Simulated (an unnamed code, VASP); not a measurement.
**TeRh in two plane-wave programs**

One calculation is typed for both programs; each brings its own data sets and cutoff. How far apart do they land? The cell is taken from a series of VASP runs on this material, whose earlier steps may have relaxed, scaled or displaced it; both programs get it as it stands.

Main program and level: unnamed code; plane waves, with VASP 6.6.1 beside it; relaxation of cell and atoms at r2SCAN with rVV10.

## Step 1: The starting structure

The structure is hexagonal, space group P6_3/mmc (No. 194). Conventional cell: a = 4.030 Å, b = 4.030 Å, c = 5.716 Å, α = 90.00°, β = 90.00°, γ = 120.00°. Nearest to Te lie 6 Rh at 2.73 Å. Nearest to Rh lie 6 Te at 2.73 Å and 2 Rh at 2.86 Å. Farther neighbours and most contacts between anions are not listed.

## Step 2: unnamed code: relaxation of cell and atoms, r2SCAN with rVV10

The unnamed code runs on its default PAW (the set named soft_2) files.

The relaxed volume is the usual yardstick between codes: its relative difference is about their pressure difference at one cell divided by the bulk modulus.

Contents of input.yaml:

```yaml
crystal:
  lattice:
    - [4.0295075199, 0.0, 0.0]
    - [-2.0147537599, 3.4896558769, 0.0]
    - [0.0, 0.0, 5.7160432487]
  atoms:
    - { symbol: Te, position: [0.6666666667, 0.3333333333, 0.75] }
    - { symbol: Te, position: [0.3333333333, 0.6666666667, 0.25] }
    - { symbol: Rh, position: [0.0, 0.0, 0.5] }
    - { symbol: Rh, position: [0.0, 0.0, 0.0] }
hamiltonian:
  xc: r2scan
  pseudopotentials: { kind: paw }
  dispersion: rvv10
kpoints:
  mp_grid: { grid: [12, 12, 6] }
scf:
  occupations: { method: methfessel_paxton, width: 0.15 }
relax:
  f_tol: 0.01
  max_steps: 60
  cell: { stress_tol: 0.05 }
output:
  forces: true
  stress: true
```

Run with:

```sh
dft run input.yaml --threads 4 --pin off --max-ram 9216MiB --backend cpu --events-out ev --progress --plain --runs-dir out
```

Numbers of over 12 decimals in the logs are rounded to 6 here.

What it wrote:

```text
Engine: dft, aarch64-unknown-linux-gnu
Pseudopotentials: kind: paw
Pseudopotential: Te, paw, valence charge 16, recommended cutoff 500 eV (meta_gga), Te.paw
Pseudopotential: Rh, paw, valence charge 17, recommended cutoff 500 eV (meta_gga), Rh.paw
Functional definition: r2SCAN+rVV10
  parameter k0 = 0.174
  parameter k1 = 0.065
  parameter a1 = 4.9479
  exchange = r2scan_x(k0 = k0, k1 = k1, a1 = a1)
  correlation = r2scan_c + rvv10(11.95, 0.0093)
Crystal: 4 atoms, lattice volume = 80.377 Å³
Basis set: ecut = 500 eV, 2079 PW (Γ), exchange–correlation on 144×144×192 points (64 copies of the dense FFT grid, shifted against one another)
Bands: 40, of which v1, the nominal top of the filled ones, is band 33 counted from 1 (32 counted from 0)
Symmetry: 24 space group operations
Space group: P63/mmc (ITA 194), of the structure as read, at distance tolerance 4.3e-5 Å
k-points: 76 of 864
Non-local potential: Te, projectors of the file, l = 0: 2, l = 1: 2, l = 2: 2, l = 3: 2
Non-local potential: Rh, projectors of the file, l = 0: 3, l = 1: 2, l = 2: 2, l = 3: 1
PAW form: soft (Blöchl's): semilocal exchange-correlation on the pseudo side does not see the compensation charge
rVV10 density: all electrons in the spheres
PAW frozen core: Te, regenerated for the run's functional (the file was generated under x = pbe(κ = 0.804, μ = 0.219515), c = pbe(β = 0.066725))
PAW frozen core: Rh, regenerated for the run's functional (the file was generated under x = pbe(κ = 0.804, μ = 0.219515), c = pbe(β = 0.066725))
PAW one-centre angular grid: Te, 590 points (default); XC on 160 Gauss nodes
PAW one-centre angular grid: Rh, 590 points (default); XC on 160 Gauss nodes
Initial density: superposition of atomic densities (neutral atoms: chi_scale 0, normalization atom), corrected by the library's trained network
Initial wavefunctions: pseudopotential atomic-orbital guess
Functional: x = r2scan, c = r2scan + rvv10(b = 11.95, C = 0.0093); τ floored in thin density (d = 2e-4 eV/Å³)
SCF iter   1: F=—  HF=-26814.373991 eV  |F-HF|=—  |Δ(HF+E_count)|=         —  Δρ=7.58e-3  dr2=1.55e-2  dr2_τ=3.93e-2  ethr=1.77e-3  ⟨swp⟩=6.4  Hψ=11985  notcnv=0
preconditioner: auto → LDOS  [metal: Δε(μ)=0.024 eV  Ē_g=8.613 eV  σ=0.150 eV  W_gap=0.13  n_scr=22 (ndim 8)  ℏωp=22.7 eV  f_vac=0.012  D(μ)=3.43/eV (n_scr^D=22)  β→1.0]
SCF iter   2: F=—  HF=-26814.434271 eV  |F-HF|=—  |Δ(HF+E_count)|=   6.03e-2  S|Δr|=    0.00e0  Δρ=2.19e-3  dr2=2.74e-3  dr2_τ=1.64e-4  ethr=2.35e-5  ⟨swp⟩=2.0  Hψ=6310  notcnv=0  defer=98
SCF iter   3: F=—  HF=-26814.433826 eV  |F-HF|=—  |Δ(HF+E_count)|=   4.44e-4  S|Δr|=    0.00e0  Δρ=8.32e-4  dr2=3.94e-4  dr2_τ=7.25e-5  ethr=4.16e-6  ⟨swp⟩=2.0  Hψ=5333  notcnv=0  defer=98
SCF iter   4: F=—  HF=-26814.433869 eV  |F-HF|=—  |Δ(HF+E_count)|=   4.26e-5  S|Δr|=    0.00e0  Δρ=1.91e-4  dr2=3.56e-5  dr2_τ=1.90e-6  ethr=5.97e-7  ⟨swp⟩=3.0  Hψ=5564  notcnv=0  defer=98
SCF iter   5: F=—  HF=-26814.433873 eV  |F-HF|=—  |Δ(HF+E_count)|=   3.79e-6  S|Δr|=    0.00e0  Δρ=6.49e-5  dr2=2.74e-6  dr2_τ=8.61e-8  ethr=5.40e-8  ⟨swp⟩=2.0  Hψ=3920  notcnv=0  defer=98
SCF iter   6: F=—  HF=-26814.433872 eV  |F-HF|=—  |Δ(HF+E_count)|=   3.13e-7  S|Δr|=    0.00e0  Δρ=1.21e-5  dr2=1.05e-7  dr2_τ=5.56e-9  ethr=4.15e-9  ⟨swp⟩=2.0  Hψ=3928  notcnv=0  defer=98
SCF iter   7: F=-26814.433872 eV  HF=-26814.433872 eV  |F-HF|=2.11e-9  |Δ(HF+E_count)|=   1.14e-8  S|Δr|=    0.00e0  Δρ=2.20e-6  dr2=4.22e-9  dr2_τ=2.06e-10  ethr=1.52e-10  ⟨swp⟩=4.0  Hψ=9537  notcnv=0
SCF 1 converged in 7 iterations: F = -26814.433872 eV  dr2 = 4.22e-9
  greatest PAW one-centre occupation: 1.001 electrons in one spin orbital (limit 2), on the Rh atom at site 2 (counted from 0), in its partial waves of l = 1
relax step   1: F+E_penalty+E_count = -26814.43387231 eV  Δ(F+E_penalty+E_count) = +0.000e0 eV  max|allowed force component| = 1.619e-17 eV/Å  Δτ_max = 0.0000 Å  P = -2.386 GPa  Ω = 80.377 Å³  (7 SCF iters, dr2 threshold 1.00e-7 eV, accepted)
[...]
relax step   2: F+E_penalty+E_count = -26814.41759658 eV  Δ(F+E_penalty+E_count) = +1.628e-2 eV  max|allowed force component| = 1.821e-17 eV/Å  Δτ_max = 0.0000 Å  P = +4.211 GPa  Ω = 76.782 Å³  energy of the carried Pulay correction = +7.148e-4 eV  (7 SCF iters, dr2 threshold 4.00e-7 eV, rejected (line search))
[...]
relax step   3: F+E_penalty+E_count = -26814.44494588 eV  Δ(F+E_penalty+E_count) = -1.107e-2 eV  max|allowed force component| = 5.782e-18 eV/Å  Δτ_max = 0.0000 Å  P = -0.143 GPa  Ω = 79.039 Å³  energy of the carried Pulay correction = +2.627e-4 eV  (9 SCF iters, accepted)
[...]
relax step   4: F+E_penalty+E_count = -26814.44499813 eV  Δ(F+E_penalty+E_count) = -5.225e-5 eV  max|allowed force component| = 4.626e-18 eV/Å  Δτ_max = 0.0000 Å  P = -0.001 GPa  Ω = 78.959 Å³  energy of the carried Pulay correction = +2.785e-4 eV  (4 SCF iters, dr2 threshold 5.78e-8 eV, accepted)
[...]
relax step   5: F+E_penalty+E_count = -26814.44473340 eV  Δ(F+E_penalty+E_count) = +2.647e-4 eV  max|allowed force component| = 6.650e-18 eV/Å  Δτ_max = 0.0000 Å  P = -0.004 GPa  Ω = 78.959 Å³  stress off target by 4.89e-3 GPa  SCF on the basis re-selected at this cell (its energy is not comparable with the rows above)  (5 SCF iters)
basis re-selected at this cell: Δ(F+E_penalty+E_count) = +2.647e-4 eV, ΔP = -0.003 GPa vs the last step (what re-selecting the basis moved, of the pressure what is left beyond the Pulay correction that the steps carried, after the strain that the cell walked since its last selection, with what the two solves' SCF thresholds leave and, on support functions, any second-order correction that the steps lacked; it is no m [...]
SCF converged after 5 iterations
Stability not checked: this state was not tested for a lower state beside it, because cold or Methfessel-Paxton smearing, or corrected tetrahedra, fill the levels in a way that the test cannot read (fill_not_monotonic; see scf.lower_state_search)
Free energy (F): -26814.444733 eV
Harris-Foulkes:  -26814.444733 eV  (|F-HF|=7.28e-12)
Internal energy: -26814.440447 eV  (E = F + TS)
E sigma→0 (E₀):  -26814.443662 eV
Entropy (-TS):   -0.004287 eV (-1.072 meV/atom)
Fermi energy:    16.399841 eV
--- Per-component energies (eV) ---
  E_band       = -730.650315
  E_kinetic    = 1517.196711
  E_local      = -5852.269507  (includes V_loc(G=0)·N_el)
  E_nonlocal   = 96.670621
  E_hartree    = 2823.198511
  E_xc         = -658.477638
  E_vxc        = -853.137141  (∫ρ·V_xc dr)
  E_paw        = -16587.500265  (= ΣΔE_a)
  E_vpaw       = -1341.796699  (= ΣTr[D̂ρ^β])
  E_aug_tail   = 0.000828  (compensation charges beyond the density's cutoff)
  E_vtau       = 56.287954  (kinetic-family band-sum trace: ∫τ·v_τ [+ j·A + Jᵃ·Aᵃ] dr)
  E_ewald      = -8153.089500
  E_core_change = -0.170208  (= ΣΔE_core)
  E_smearing   = -0.004287  (= −TS)
  E_closure    = 0.000000  (closes the sum)
  Σ components = -26814.444733   (vs F -26814.444733, Δ=0.00e0)
--- Forces (eV/Å), atoms counted from 1 ---
  atom   1  Te    -0.00000000     0.00000000     0.00000000
  atom   2  Te     0.00000000    -0.00000000     0.00000000
  atom   3  Rh     0.00000000    -0.00000000     0.00000000
  atom   4  Rh    -0.00000000    -0.00000000     0.00000000
  max |Σ_I F_I| component: 5.78e-18 eV/Å
--- Stress (GPa, compression-positive) ---
       -0.003859       0.000000       0.000000
        0.000000      -0.003859       0.000000
        0.000000       0.000000      -0.004891
  P = ⅓ Tr σ = -0.0042 GPa (-0.042 kbar)
--- Relaxed structure (4 steps of the walk, 3 accepted, 1 SCFs on fresh bases) ---
  F+E_penalty+E_count = -26814.44473340 eV   max|allowed force component| = 6.650e-18 eV/Å   (the final SCF, on the basis selected at the relaxed cell)
  cell:  # Å, volume = 78.9588 Å³
    - [4.008523, -2.8717289465023965e-11, 0.0]
    - [-2.004261, 3.471482, 0.0]
    - [0.0, 0.0, 5.674155]
  atoms:
    - { symbol: Te, position: [0.666667, 0.333333, 0.750000] }
    - { symbol: Te, position: [0.333333, 0.666667, 0.25] }
    - { symbol: Rh, position: [0, 0, 0.5] }
    - { symbol: Rh, position: [0, 0, 0.0] }
```

It took 76 s on 4 threads of Arm Neoverse N1, shared host; peak memory 0.85 GiB; 4.9 min of CPU time.

(Continued in part 2 of 2.)

[Lines on the potential files, build, host, timing and source positions are cut from VASP's logs without a mark.]

[Logs are printed without paths, hosts, clocks, repeated set-up lines and the standing remarks that a program may print on its own settings, such as how far it seeks lower states.]

[Hosts, paths, dates, database ids (printed as entryN), source tags and the programs' standing remarks are cut or masked in the printed files.]
